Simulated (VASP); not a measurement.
# Sc8Pt7 (a cell with a defect) in VASP: further runs

Runs on Sc8Pt7 (a cell with a defect). Level: PBE. Tasks: single point.

All numbers are computed with VASP 6.6.1; they aren't measurements. Logs are shortened: lines on timing, memory, paths and dates and some standing lists are left out, and cuts for length are marked.

**1. Starting point**

The cell holds a defect, 15 atoms: a = 6.557 Å, b = 6.557 Å, c = 6.557 Å, α = 90.00°, β = 90.00°, γ = 90.00°.

**2. Single point, PBE**

File INCAR:

```
PREC = Accurate
ENCUT = 520
EDIFF = 1E-6
ISMEAR = 1
SIGMA = 0.15
LREAL = Auto
LASPH = True
NELM = 60
ALGO = Fast
ISIF = 2
LWAVE = False
LCHARG = True
GGA = PE
LELF = True
LVHAR = True
NBANDS = 92
```

File KPOINTS:

```
regular mesh
0
Gamma
  2 2 2
```

File POSCAR:

```
Sc8Pt7
1.0
    6.5570800000      0.0000000000      0.0000000000
    0.0000000000      6.5570800000      0.0000000000
    0.0000000000      0.0000000000      6.5570800000
Pt Sc
7 8
Direct
   -0.0151280753      0.0162108744      0.0060183801
    0.0145044746     -0.0135540515      0.5132774040
    0.0178962282      0.5039377284     -0.0039819554
   -0.0150745454      0.4932781055      0.4837686897
    0.4972490804     -0.0170234312     -0.0039326957
    0.5072796123      0.0162125519      0.4836741354
    0.4972146138      0.5039311706      0.5166696151
    0.2422133023      0.2455928554      0.2540772722
    0.2476674068      0.2457749486      0.7464749553
    0.2477127014      0.7532769159      0.2541158564
    0.2506975666      0.7503690667      0.7494808665
    0.7514555259      0.2495508672      0.2502238801
    0.7552790266      0.2456201541      0.7410412867
    0.7554780482      0.7586942664      0.2542447248
    0.7552997676      0.7532703581      0.7465184198
```

Potentials or basis: VASP PAW PBE potentials, release 64 (Pt, Sc_sv).

Started as:

```sh
$ cat potpaw_PBE.64/Pt/POTCAR potpaw_PBE.64/Sc_sv/POTCAR > POTCAR
$ mpirun -np 1 vasp_std > vasp.out
```

OUTCAR:

```text
PREC = Accurate
   ENCUT = 520
   EDIFF = 1E-6
   ISMEAR = 1
   LREAL = Auto
   LASPH = True
   NELM = 60
   ISIF = 2
   GGA = PE

 ion  position               nearest neighbor table
   1  0.985  0.016  0.006-  12 2.69  13 2.75   8 2.78  14 2.79   9 2.85  15 2.85  10 2.93  11 2.98
                             5 3.21   3 3.21   2 3.24   2 3.34   3 3.37   5 3.37
   2  0.015  0.986  0.513-  11 2.68  10 2.75  15 2.75   9 2.75  14 2.83   8 2.83  13 2.83  12 2.99
                             1 3.24   6 3.24   4 3.25   4 3.33   6 3.34   1 3.34
   3  0.018  0.504  0.996-  11 2.75  10 2.79   9 2.80   8 2.81  15 2.88  12 2.93  14 2.94  13 2.94
                             1 3.21   4 3.21   4 3.37   1 3.37
   4  0.985  0.493  0.484-  12 2.69  14 2.75  13 2.78   8 2.78  15 2.85  10 2.85   9 2.93  11 2.99
                             7 3.21   3 3.21   2 3.25   2 3.33   3 3.37   7 3.37
   5  0.497  0.983  0.996-  11 2.75  10 2.79  15 2.79  14 2.81   9 2.89  12 2.93   8 2.94  13 2.94
                             6 3.21   1 3.21   1 3.37   6 3.37
   6  0.507  0.016  0.484-  12 2.69   8 2.75  13 2.78  14 2.79   9 2.85  10 2.85  15 2.93  11 2.98
                             5 3.21   7 3.21   2 3.24   2 3.34   7 3.37   5 3.37
   7  0.497  0.504  0.517-  11 2.75  15 2.79   9 2.80  13 2.81  10 2.88  12 2.93  14 2.94   8 2.94
                             4 3.21   6 3.21   6 3.37   4 3.37
   8  0.242  0.246  0.254-   6 2.75   4 2.78   1 2.78   3 2.81   2 2.83   5 2.94   7 2.94  12 3.22
                            10 3.23   9 3.23   9 3.33  10 3.33  12 3.34
   9  0.248  0.246  0.746-   2 2.75   3 2.80   7 2.80   1 2.85   6 2.85   5 2.89   4 2.93  13 3.23
                             8 3.23  11 3.25  11 3.31   8 3.33  13 3.33
  10  0.248  0.753  0.254-   2 2.75   3 2.79   5 2.79   6 2.85   4 2.85   7 2.88   1 2.93  14 3.23
                             8 3.23  11 3.25  11 3.31   8 3.33  14 3.33
  11  0.251  0.750  0.749-   2 2.68   5 2.75   7 2.75   3 2.75   1 2.98   6 2.98   4 2.99  10 3.25
                            15 3.25   9 3.25   9 3.31  15 3.31  10 3.31
  12  0.751  0.250  0.250-   4 2.69   1 2.69   6 2.69   5 2.93   3 2.93   7 2.93   2 2.99   8 3.22
                            13 3.22  14 3.22  14 3.34  13 3.34   8 3.34
  13  0.755  0.246  0.741-   1 2.75   4 2.78   6 2.78   7 2.81   2 2.83   5 2.94   3 2.94  12 3.22
                            15 3.23   9 3.23   9 3.33  15 3.33  12 3.34
  14  0.755  0.759  0.254-   4 2.75   1 2.79   6 2.79   5 2.81   2 2.83   3 2.94   7 2.94  12 3.22
                            10 3.23  15 3.23  15 3.33  10 3.33  12 3.34
  15  0.755  0.753  0.747-   2 2.75   7 2.79   5 2.79   1 2.85   4 2.85   3 2.88   6 2.93  14 3.23
                            13 3.23  11 3.25  11 3.31  13 3.33  14 3.33

  LATTYP: Found a simple cubic cell.
 ALAT       =     6.5570800000

  Lattice vectors:

 A1 = (   6.5570800000,   0.0000000000,   0.0000000000)
 A2 = (   0.0000000000,   6.5570800000,   0.0000000000)
 A3 = (   0.0000000000,   0.0000000000,   6.5570800000)

Analysis of symmetry for initial positions (statically):
=====================================================================
 Subroutine PRICEL returns:
[... 161 lines left out ...]
   LEPSILON=     F    determine dielectric tensor
   LRPA    =     F    only Hartree local field effects (RPA)
 non-spin polarized calculation
 RMM-DIIS sequential band-by-band and
 Methfessel and Paxton  Order N= 1 SIGMA  =   0.15
  energy-cutoff  :      520.00
  volume of cell :      281.92
 maximum number of plane-waves:      7660
 NGX is ok and might be reduce to    50
   NGX = 25   NGY = 25   NGZ = 25

 number of electron     157.9999997 magnetization

 Free energy of the ion-electron system (eV)
  ---------------------------------------------------
  ext. energy  EPLUGINS =         0.00000000
  ---------------------------------------------------
  free energy    TOTEN  =      -109.83656916 eV

  energy without entropy =     -109.83637868  energy(sigma->0) =     -109.83650567

 E-fermi :   6.7250     XC(G=0): -11.4694

 val. band max:        6.7021219713   @ k =   0.0000   0.5000   0.0000
 cond. band min:       6.9545123169   @ k =   0.0000   0.5000   0.0000
 fundamental gap:      0.2523903456
 Fermi energy:         6.7249505111

 k-point     1 :       0.0000    0.0000    0.0000
  band No.  band energies     occupation
      1     -42.7337      2.00000
      2     -42.7203      2.00000
      3     -42.7195      2.00000
      4     -42.6952      2.00000
      5     -42.6948      2.00000
      6     -42.6912      2.00000
[... 741 lines left out ...]
     90       8.6399     -0.00000
     91       8.6831     -0.00000
 [bands above 91 left out]

------------------------ aborting loop because EDIFF is reached ----------------------------------------

  FORCE on cell =-STRESS in cart. coord.  units (eV):
  Direction    XX          YY          ZZ          XY          YZ          ZX
  --------------------------------------------------------------------------------------
  -------------------------------------------------------------------------------------
  Total        6.2735842      6.2963770      6.2699422      0.1240068      0.1251413     -0.1117537
  in kB       35.6529005     35.7824327     35.6322029      0.7047328      0.7111806     -0.6350987
  external PRESSURE =      35.6891787 kB  Pullay stress =       0.0000000 kB

 VOLUME and BASIS-vectors are now :
 -----------------------------------------------------------------------------
  energy-cutoff  :      520.00
  volume of cell :      281.92
      direct lattice vectors                 reciprocal lattice vectors
     6.557080000  0.000000000  0.000000000     0.152506909  0.000000000  0.000000000
     0.000000000  6.557080000  0.000000000     0.000000000  0.152506909  0.000000000
     0.000000000  0.000000000  6.557080000     0.000000000  0.000000000  0.152506909

 POSITION                                       TOTAL-FORCE (eV/Angst)
 -----------------------------------------------------------------------------------
      6.45788      0.10630      0.03946         0.016379     -0.017604     -0.003744
      0.09511      6.46820      3.36560        -0.025570      0.023257     -0.024708
      0.11735      3.30436      6.53097        -0.007310      0.002558     -0.001213
      6.45823      3.23446      3.17211         0.014646      0.005003      0.017558
      3.26050      6.44546      6.53129        -0.000680      0.006864     -0.000528
      3.32627      0.10631      3.17149        -0.001454     -0.018986      0.016599
      3.26028      3.30432      3.38784        -0.001217      0.001877     -0.008003
      1.58821      1.61037      1.66600         0.037100      0.034320     -0.032133
      1.62397      1.61157      4.89470         0.036307      0.026497      0.034955
      1.62427      4.93930      1.66626         0.036473     -0.036008     -0.027146
      1.64384      4.92023      4.91441         0.028756     -0.028616      0.029761
      4.92735      1.63633      1.64074        -0.038499      0.035427     -0.037397
      4.95242      1.61055      4.85907        -0.033150      0.032886      0.034340
      4.95373      4.97482      1.66710        -0.034626     -0.032657     -0.033272
      4.95256      4.93925      4.89498        -0.027154     -0.034818      0.034931
 -----------------------------------------------------------------------------------
    total drift:                                0.010185     -0.012167      0.007300

  FREE ENERGIE OF THE ION-ELECTRON SYSTEM (eV)
  ---------------------------------------------------
  free  energy   TOTEN  =      -109.8365691585 eV

  energy  without entropy=     -109.8363786847  energy(sigma->0) =     -109.83650567
```

OSZICAR:

```text
N       E                     dE             d eps       ncg     rms          rms(c)
DAV:   1     0.294191734574E+04    0.29419E+04   -0.69313E+04  1488   0.184E+03
DAV:   2     0.351738068214E+03   -0.25902E+04   -0.25563E+04  1816   0.720E+02
DAV:   3    -0.659349981930E+02   -0.41767E+03   -0.39163E+03  2472   0.304E+02
[... 18 lines left out ...]
RMM:  22    -0.109836563855E+03   -0.37088E-05   -0.38732E-05  1214   0.717E-03    0.743E-04
RMM:  23    -0.109836566206E+03   -0.23512E-05   -0.24544E-05  1191   0.683E-03    0.574E-04
RMM:  24    -0.109836567555E+03   -0.13486E-05   -0.14833E-05  1179   0.516E-03    0.282E-04
RMM:  25    -0.109836568591E+03   -0.10361E-05   -0.97001E-06  1164   0.502E-03    0.521E-04
RMM:  26    -0.109836569159E+03   -0.56761E-06   -0.57952E-06  1133   0.335E-03
   1 F= -.10983657E+03 E0= -.10983651E+03  d E =-.190474E-03
```

Wall time 6 min (1 thread of AMD EPYC 9R45 (Zen 5), shared host); peak memory 0.4 GiB.

What came out:

* Free energy: -109.8366 eV
* Pressure: 3.6 GPa
* Largest force: 0.064 eV/Å
* Band gap on the k mesh: none (metal or under the smearing width)

Forces on the atoms (eV/Å):
```
Pt   0.016 -0.018 -0.004
Pt  -0.026  0.023 -0.025
Pt  -0.007  0.003 -0.001
Pt   0.015  0.005  0.018
Pt  -0.001  0.007 -0.001
Pt  -0.001 -0.019  0.017
Pt  -0.001  0.002 -0.008
Sc   0.037  0.034 -0.032
Sc   0.036  0.026  0.035
Sc   0.036 -0.036 -0.027
Sc   0.029 -0.029  0.030
Sc  -0.038  0.035 -0.037
Sc  -0.033  0.033  0.034
Sc  -0.035 -0.033 -0.033
Sc  -0.027 -0.035  0.035
```

Levels at points of the mesh, in eV from the Fermi level:
| k point | band 77 | band 78 | band 79 | band 80 | band 81 | band 82 |
| --- | --- | --- | --- | --- | --- | --- |
| (0.00, 0.00, 0.00) | -0.37 | -0.33 | -0.33 | 0.43 | 0.54 | 0.62 |
| (0.50, 0.00, 0.00) | -0.45 | -0.27 | -0.19 | -0.18 | -0.02 | 0.23 |
| (0.00, 0.50, 0.00) | -0.45 | -0.27 | -0.19 | -0.18 | -0.02 | 0.23 |
| (0.00, 0.00, 0.50) | -0.45 | -0.27 | -0.19 | -0.18 | -0.02 | 0.23 |
| (0.50, 0.50, 0.00) | -0.57 | -0.57 | -0.03 | 0.47 | 1.18 | 1.26 |
| (0.00, 0.50, 0.50) | -0.57 | -0.57 | -0.03 | 0.47 | 1.17 | 1.26 |
| (0.50, 0.00, 0.50) | -0.57 | -0.57 | -0.03 | 0.47 | 1.17 | 1.26 |
| (0.50, 0.50, 0.50) | 0.55 | 1.53 | 1.54 | 1.55 | 1.60 | 1.60 |

Caveat: the k mesh is coarse (spacing up to 0.48 Å⁻¹), so the values aren't converged.

**3. Single point, PBE**

File INCAR:

```
  ALGO = Fast
  EDIFF = 1E-7
  ENCUT = 520
  GGA = PE
  ISIF = 2
  ISMEAR = 1
  LASPH = True
  LCHARG = True
  LELF = True
  LREAL = Auto
  LVHAR = True
  LWAVE = False
  NBANDS = 92
  NELM = 80
  PREC = Accurate
  SIGMA = 0.15
```

File KPOINTS:

```
k-points
0
Gamma
  2 2 2
```

File POSCAR:

```
Sc8Pt7
1.0
    6.5570800000      0.0000000000      0.0000000000
    0.0000000000      6.5570800000      0.0000000000
    0.0000000000      0.0000000000      6.5570800000
Pt Sc
7 8
Direct
   -0.0130577940      0.0061050041      0.0053780036
    0.0072413330      0.0214223404      0.5058777688
    0.0141056690      0.5039601469     -0.0057086386
   -0.0059303836      0.4749336595      0.4928228724
    0.5004807018     -0.0824450823     -0.0008241473
    0.5068094335      0.0061112568      0.4857621075
    0.4954850330      0.5039541991      0.5126733241
    0.2497286902      0.2459933385      0.2492200797
    0.2514363101      0.2455072990      0.7501367987
    0.2387507854      0.7509420352      0.2614563190
    0.2397458930      0.7519074039      0.7384399763
    0.7502493488      0.2468324315      0.2489423646
    0.7505136433      0.2460082842      0.7484058453
    0.7630138720      0.7500867764      0.2617081079
    0.7627504926      0.7509156515      0.7374206202
```

Potentials or basis: VASP PAW PBE potentials, release 64 (Pt, Sc_sv).

Started as:

```sh
$ cat potpaw_PBE.64/Pt/POTCAR potpaw_PBE.64/Sc_sv/POTCAR > POTCAR
$ mpirun -np 1 vasp_std > vasp.out
```

Wall time 7.1 min (1 thread of AMD EPYC 9R45 (Zen 5), shared host); peak memory 0.4 GiB.

The run converged. Its results:

- Free energy: -109.4809 eV
- Pressure: 3.9 GPa
- Largest force: 1.427 eV/Å
- Band gap on the k mesh: none (metal or under the smearing width)

Forces in eV/Å, atoms in the order of the input:
```
Pt   0.036 -0.033 -0.012
Pt   0.022 -0.256  0.017
Pt  -0.039 -0.079  0.018
Pt  -0.016 -0.051 -0.016
Pt  -0.008  1.427 -0.005
Pt  -0.015 -0.033  0.036
Pt   0.021 -0.081 -0.039
Sc   0.011 -0.115 -0.034
Sc   0.028 -0.116  0.028
Sc   0.155 -0.112 -0.153
Sc   0.165 -0.123  0.167
Sc  -0.027 -0.110 -0.028
Sc  -0.033 -0.115  0.011
Sc  -0.147 -0.093 -0.145
Sc  -0.153 -0.110  0.155
```

Stress tensor (GPa, compression positive):
```
 3.57  0.13 -0.10
 0.13  4.51  0.13
-0.10  0.13  3.56
```

Levels at points of the mesh, in eV from the Fermi level:
| k point | band 75 | band 76 | band 77 | band 78 | band 79 | band 80 | band 81 | band 82 |
| --- | --- | --- | --- | --- | --- | --- | --- | --- |
| (0.00, 0.00, 0.00) | -0.71 | -0.69 | -0.47 | -0.47 | -0.36 | 0.32 | 0.49 | 0.56 |
| (0.50, 0.00, 0.00) | -0.57 | -0.53 | -0.43 | -0.29 | -0.26 | -0.24 | -0.13 | 0.30 |
| (0.00, 0.50, 0.00) | -0.74 | -0.70 | -0.51 | -0.45 | -0.20 | -0.19 | -0.07 | 0.21 |
| (0.00, 0.00, 0.50) | -0.56 | -0.53 | -0.43 | -0.29 | -0.26 | -0.24 | -0.13 | 0.30 |
| (0.50, 0.50, 0.00) | -0.68 | -0.62 | -0.61 | -0.58 | 0.02 | 0.57 | 0.99 | 1.04 |
| (0.00, 0.50, 0.50) | -0.68 | -0.62 | -0.61 | -0.58 | 0.02 | 0.57 | 0.99 | 1.04 |
| (0.50, 0.00, 0.50) | -0.71 | -0.65 | -0.55 | -0.55 | 0.04 | 0.46 | 0.84 | 1.11 |
| (0.50, 0.50, 0.50) | -1.64 | 0.56 | 0.62 | 1.23 | 1.29 | 1.46 | 1.58 | 1.63 |

Caveat: the k mesh is coarse (spacing up to 0.48 Å⁻¹), so the values aren't converged. Spin-orbit coupling is left out, which matters for the levels of Pt.

[end of part 1 of 2]
